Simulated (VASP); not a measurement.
# HfGeTe (P4/nmm) in VASP: single point with PBE

Aim: the single point of HfGeTe with PBE.

Everything below comes from runs of VASP 6.6.1. Logs are shortened: lines on timing, memory, paths and dates and some standing lists are left out, and cuts for length are marked.

## 1. Starting point

Symmetry: P4/nmm, No. 129, tetragonal system. The conventional cell has a = 3.752 Å, b = 3.752 Å, c = 10.170 Å, α = 90.00°, β = 90.00°, γ = 90.00°. Hf (site symmetry 4mm) has 4 Ge at 2.85 Å and 4 Te at 2.97 Å as nearest neighbours. Ge (site symmetry -4m2) has 4 Ge at 2.65 Å and 4 Hf at 2.85 Å as nearest neighbours. Around Te (site symmetry 4mm) lie 4 Hf at 2.97 Å.

The cell comes from a database or a generator and needn't be the stable form of this composition.

## 2. Single point, PBE

File INCAR:

```
SYSTEM = HfGeTe
  PREC = Accurate
  ENCUT = 520
  EDIFF = 1E-7
  ISMEAR = 0
  SIGMA = 0.1
  LREAL = .FALSE.
  LASPH = .TRUE.
  NELM = 100
  ALGO = Fast
  ISIF = 2
  LWAVE = .FALSE.
  LCHARG = .FALSE.
  GGA = PE
  NBANDS = 39
```

File KPOINTS:

```
regular mesh
0
G
  10 10 4
  0 0 0
```

File POSCAR:

```
HfGeTe
1.0
    3.7516003057      0.0000000000      0.0000000000
    0.0000000000      3.7516003057      0.0000000000
    0.0000000000      0.0000000000     10.1697464978
Hf Ge Te
2 2 2
Direct
    0.0000000000      0.5000000000      0.7895848801
    0.5000000000      0.0000000000      0.2104151199
    0.0000000000      0.0000000000      0.0000000000
    0.5000000000      0.5000000000      0.0000000000
    0.5000000000      0.0000000000      0.6584883764
    0.0000000000      0.5000000000      0.3415116236
```

Potentials or basis: VASP PAW PBE potentials, release 64 (Hf_pv, Ge_d, Te).

Run with:

```console
$ cat potpaw_PBE.64/Hf_pv/POTCAR potpaw_PBE.64/Ge_d/POTCAR potpaw_PBE.64/Te/POTCAR > POTCAR
$ mpirun -np 1 vasp_std > vasp.out
```

OUTCAR:

```text
SYSTEM = HfGeTe
   PREC = Accurate
   ENCUT = 520
   EDIFF = 1E-7
   ISMEAR = 0
   LREAL = .FALSE.
   LASPH = .TRUE.
   NELM = 100
   ISIF = 2
   GGA = PE

 ion  position               nearest neighbor table
   1  0.000  0.500  0.790-   3 2.85   4 2.85   3 2.85   4 2.85   5 2.97   5 2.97   5 2.97   5 2.97

   2  0.500  0.000  0.210-   3 2.85   4 2.85   4 2.85   3 2.85   6 2.97   6 2.97   6 2.97   6 2.97

   3  0.000  0.000  0.000-   4 2.65   4 2.65   4 2.65   4 2.65   2 2.85   2 2.85   1 2.85   1 2.85

   4  0.500  0.500  0.000-   3 2.65   3 2.65   3 2.65   3 2.65   2 2.85   1 2.85   1 2.85   2 2.85

   5  0.500  0.000  0.658-   1 2.97   1 2.97   1 2.97   1 2.97
   6  0.000  0.500  0.342-   2 2.97   2 2.97   2 2.97   2 2.97

  LATTYP: Found a simple tetragonal cell.
 ALAT       =     3.7516003057
 C/A-ratio  =     2.7107755808

  Lattice vectors:

 A1 = (   3.7516003057,   0.0000000000,   0.0000000000)
 A2 = (   0.0000000000,   3.7516003057,   0.0000000000)
 A3 = (   0.0000000000,   0.0000000000,  10.1697464978)

Analysis of symmetry for initial positions (statically):
=====================================================================
 Subroutine PRICEL returns:
 Original cell was already a primitive cell.

 Routine SETGRP: Setting up the symmetry group for a
 simple tetragonal supercell.

 Subroutine GETGRP returns: Found 16 space group operations
 (whereof  8 operations were pure point group operations)
 out of a pool of 16 trial point group operations.

The static configuration has the point symmetry D_2d.
 The point group associated with its full space group is D_4h.

Analysis of symmetry for dynamics (positions and initial velocities):
=====================================================================
 Subroutine PRICEL returns:
 Original cell was already a primitive cell.

 Routine SETGRP: Setting up the symmetry group for a
 simple tetragonal supercell.

 Subroutine GETGRP returns: Found 16 space group operations
 (whereof  8 operations were pure point group operations)
 out of a pool of 16 trial point group operations.

The dynamic configuration has the point symmetry D_2d.
 The point group associated with its full space group is D_4h.

 Subroutine INISYM returns: Found 16 space group operations
 (whereof  8 operations are pure point group operations),
 and found     1 'primitive' translations

----------------------------------------------------------------------------------------

                                     Primitive cell

  volume of cell :     143.1341

  direct lattice vectors                    reciprocal lattice vectors
     3.751600306  0.000000000  0.000000000     0.266552916  0.000000000  0.000000000
     0.000000000  3.751600306  0.000000000     0.000000000  0.266552916  0.000000000
     0.000000000  0.000000000 10.169746498     0.000000000  0.000000000  0.098330868

  length of vectors
     3.751600306  3.751600306 10.169746498     0.266552916  0.266552916  0.098330868

  position of ions in fractional coordinates (direct lattice)
     0.000000000  0.500000000  0.789584880
     0.500000000  0.000000000  0.210415120
     0.000000000  0.000000000  0.000000000
     0.500000000  0.500000000  0.000000000
     0.500000000  0.000000000  0.658488376
     0.000000000  0.500000000  0.341511624

  ion indices of the primitive-cell ions
   primitive index   ion index
                 1           1
                 2           2
                 3           3
                 4           4
                 5           5
                 6           6

----------------------------------------------------------------------------------------

 KPOINTS: regular mesh

Automatic generation of k-mesh.
 Grid dimensions read from file:
 generate k-points for:   10   10    4

 Generating k-lattice:

  Cartesian coordinates                     Fractional coordinates (reciprocal lattice)
     0.026655292  0.000000000  0.000000000     0.100000000  0.000000000  0.000000000
     0.000000000  0.026655292  0.000000000     0.000000000  0.100000000  0.000000000
     0.000000000  0.000000000  0.024582717     0.000000000  0.000000000  0.250000000

  Length of vectors
     0.026655292  0.026655292  0.024582717

  Shift w.r.t. Gamma in fractional coordinates (k-lattice)
     0.000000000  0.000000000  0.000000000

 Subroutine IBZKPT returns following result:
 ===========================================

 Found     63 irreducible k-points:

 Following reciprocal coordinates:
            Coordinates               Weight
  0.000000  0.000000  0.000000      1.000000
  0.100000  0.000000  0.000000      4.000000
  0.200000  0.000000  0.000000      4.000000
  0.300000  0.000000  0.000000      4.000000
  0.400000  0.000000  0.000000      4.000000
  0.500000  0.000000  0.000000      2.000000
[... 16 lines left out ...]
  0.100000  0.000000  0.250000      8.000000
  0.200000  0.000000  0.250000      8.000000
 [... further k-points ...]
   k-points           NKPTS =     63   k-points in BZ     NKDIM =     63   number of bands    NBANDS=     39
   number of dos      NEDOS =    301   number of ions     NIONS =      6
   total plane-waves  NPLWV =  62720
   dimension x,y,z NGX =    28 NGY =   28 NGZ =   80
   dimension x,y,z NGXF=    56 NGYF=   56 NGZF=  160
   ions per type =               2   2   2
   NGX,Y,Z   is equivalent  to a cutoff of  12.41, 12.41, 13.08 a.u.
   NGXF,Y,Z  is equivalent  to a cutoff of  24.82, 24.82, 26.16 a.u.
 SYSTEM =  HfGeTe
   PREC   = accura    normal or accurate (medium, high low for compatibility)
   ISTART =      0    job   : 0-new  1-cont  2-samecut
   ICHARG =      2    charge: 1-file 2-atom 10-const
   ISPIN  =      1    spin polarized calculation?
   LNONCOLLINEAR =      F non collinear calculations
   LSORBIT =      F    spin-orbit coupling
   LASPH  =      T    aspherical Exc in radial PAW
   ENCUT  =  520.0 eV  38.22 Ry    6.18 a.u.   6.98  6.98 18.91*2*pi/ulx,y,z
   NELM   =    100;   NELMIN=  2; NELMDL= -5     # of ELM steps
   EDIFF  = 0.1E-06   stopping-criterion for ELM
   LREAL  =      F    real-space projection
   EDIFFG = 0.1E-05   stopping-criterion for IOM
   NSW    =      0    number of steps for IOM
   IBRION =     -1    ionic relax: 0-MD 1-quasi-New 2-CG
   NFREE  =      0    steps in history (QN), initial steepest desc. (CG)
   ISIF   =      2    stress and relaxation
   ISYM   =      2    0-nonsym 1-usesym 2-fastsym
   POTIM  = 0.5000    time-step for ionic-motion
   TEBEG  =    0.0;   TEEND  =   0.0 temperature during run
   PSTRESS=    0.0 pullay stress
   NELECT =      60.0000    total number of electrons
   NUPDOWN=      -1.0000    fix difference up-down
   EMIN   =  10.00;   EMAX   =-10.00  energy-range for DOS
   EFERMI =   0.00;   METHOD = LEGACY
   ISMEAR =     0;   SIGMA  =   0.10  broadening in eV -4-tet -1-fermi 0-gaus
   EFERMI_NEDOS =   21; number of points for ismear=-14 and -15
   IALGO  =     68    algorithm
   IMIX   =      4    mixing-type and parameters
     AMIX     =   0.40;   BMIX     =  1.00
     AMIX_MAG =   1.60;   BMIX_MAG =  1.00
  volume/ion in A,a.u.               =      23.86       160.99
  Fermi-wavevector in a.u.,A,eV,Ry     =   1.225211  2.315313 20.424271  1.501142
  Thomas-Fermi vector in A             =   2.360257
   LORBIT       =      0    0 simple, 1 ext, 2 COOP (PROOUT), +10 PAW based schemes
   GGA     = PE    functional components
   LHFCALC =     F    Hartree Fock is set to
   AEXX    =    0.0000 exact exchange contribution
   IVDW    =     0    specifies the selected vdW correction
   LEPSILON=     F    determine dielectric tensor
   LRPA    =     F    only Hartree local field effects (RPA)
 non-spin polarized calculation
 RMM-DIIS sequential band-by-band and
 Gauss-broadening in eV      SIGMA  =   0.10
  energy-cutoff  :      520.00
  volume of cell :      143.13
 maximum number of plane-waves:      3878
 NGX is ok and might be reduce to    28
   NGX = 13   NGY = 13   NGZ = 37

 number of electron      59.9999957 magnetization

 Free energy of the ion-electron system (eV)
  ---------------------------------------------------
  ext. energy  EPLUGINS =         0.00000000
  ---------------------------------------------------
  free energy    TOTEN  =       -39.19678335 eV

  energy without entropy =      -39.19063680  energy(sigma->0) =      -39.19371008

 E-fermi :   6.2539     XC(G=0): -10.4431

 val. band max:        6.2469531022   @ k =   0.3000   0.1000   0.5000
 cond. band min:       6.3055843228   @ k =   0.4000   0.1000   0.0000
 fundamental gap:      0.0586312206
 Fermi energy:         6.2538520761

 k-point     1 :       0.0000    0.0000    0.0000
  band No.  band energies     occupation
      1     -25.0775      2.00000
      2     -25.0714      2.00000
      3     -24.9665      2.00000
      4     -24.9665      2.00000
      5     -24.9662      2.00000
      6     -24.9662      2.00000
[... 31 lines left out ...]
     38       9.3698      0.00000
     39      10.8463      0.00000

 k-point     2 :       0.1000    0.0000    0.0000
  band No.  band energies     occupation
      1     -25.0764      2.00000
      2     -25.0706      2.00000
      3     -24.9747      2.00000
      4     -24.9743      2.00000
      5     -24.9657      2.00000
      6     -24.9654      2.00000
[... 31 lines left out ...]
     38      10.0790      0.00000
     39      10.0870      0.00000

 k-point     3 :       0.2000    0.0000    0.0000
  band No.  band energies     occupation
      1     -25.0735      2.00000
      2     -25.0686      2.00000
      3     -24.9959      2.00000
      4     -24.9955      2.00000
      5     -24.9637      2.00000
      6     -24.9634      2.00000
[... 832 lines left out ...]
 k-point    23 :       0.1000    0.0000    0.2500
  band No.  band energies     occupation
      1     -25.0764      2.00000
      2     -25.0707      2.00000
      3     -24.9747      2.00000
      4     -24.9743      2.00000
      5     -24.9658      2.00000
      6     -24.9654      2.00000
[... 31 lines left out ...]
     38      10.0564      0.00000
     39      10.4112      0.00000

 k-point    24 :       0.2000    0.0000    0.2500
  band No.  band energies     occupation
      1     -25.0735      2.00000
      2     -25.0687      2.00000
      3     -24.9959      2.00000
      4     -24.9955      2.00000
      5     -24.9637      2.00000
      6     -24.9634      2.00000
[... 31 lines left out ...]
     38       9.5919      0.00000
     39      10.8122      0.00000

 [... further k-points ...]

------------------------ aborting loop because EDIFF is reached ----------------------------------------

  FORCE on cell =-STRESS in cart. coord.  units (eV):
  Direction    XX          YY          ZZ          XY          YZ          ZX
  --------------------------------------------------------------------------------------
  -------------------------------------------------------------------------------------
  Total       -0.1759536     -0.1759536     -0.2692621      0.0000000      0.0000000      0.0000000
  in kB       -1.9695433     -1.9695433     -3.0139951      0.0000000      0.0000000      0.0000000
  external PRESSURE =      -2.3176939 kB  Pullay stress =       0.0000000 kB

 VOLUME and BASIS-vectors are now :
 -----------------------------------------------------------------------------
  energy-cutoff  :      520.00
  volume of cell :      143.13
      direct lattice vectors                 reciprocal lattice vectors
     3.751600306  0.000000000  0.000000000     0.266552916  0.000000000  0.000000000
     0.000000000  3.751600306  0.000000000     0.000000000  0.266552916  0.000000000
     0.000000000  0.000000000 10.169746498     0.000000000  0.000000000  0.098330868

 POSITION                                       TOTAL-FORCE (eV/Angst)
 -----------------------------------------------------------------------------------
      0.00000      1.87580      8.02988         0.000000      0.000000      0.024575
      1.87580      0.00000      2.13987         0.000000      0.000000     -0.024575
      0.00000      0.00000      0.00000         0.000000      0.000000      0.000000
      1.87580      1.87580      0.00000        -0.000000     -0.000000      0.000000
      1.87580      0.00000      6.69666         0.000000      0.000000      0.015560
      0.00000      1.87580      3.47309         0.000000     -0.000000     -0.015560
 -----------------------------------------------------------------------------------
    total drift:                                0.000000      0.000000      0.000000

  FREE ENERGIE OF THE ION-ELECTRON SYSTEM (eV)
  ---------------------------------------------------
  free  energy   TOTEN  =       -39.1967833536 eV

  energy  without entropy=      -39.1906367967  energy(sigma->0) =      -39.19371008
```

It took 6.7 min on 1 thread of Intel Xeon Platinum 8559C (Emerald Rapids), shared host; peak memory 0.46 GiB.

What came out:

- Free energy: -39.1968 eV
- Pressure: -0.2 GPa
- Largest force: 0.025 eV/Å
- Band gap on the k mesh: none (metal or under the smearing width)

Forces in eV/Å, atoms in the order of the input:
```
Hf   0.000  0.000  0.025
Hf   0.000  0.000 -0.025
Ge   0.000  0.000  0.000
Ge   0.000  0.000  0.000
Te   0.000  0.000  0.016
Te   0.000  0.000 -0.016
```

Caveat: this functional lacks dispersion, which binds the layers, so the pressure and a relaxed spacing across them are unreliable. Spin-orbit coupling is left out, which matters for the levels of Hf, Te.
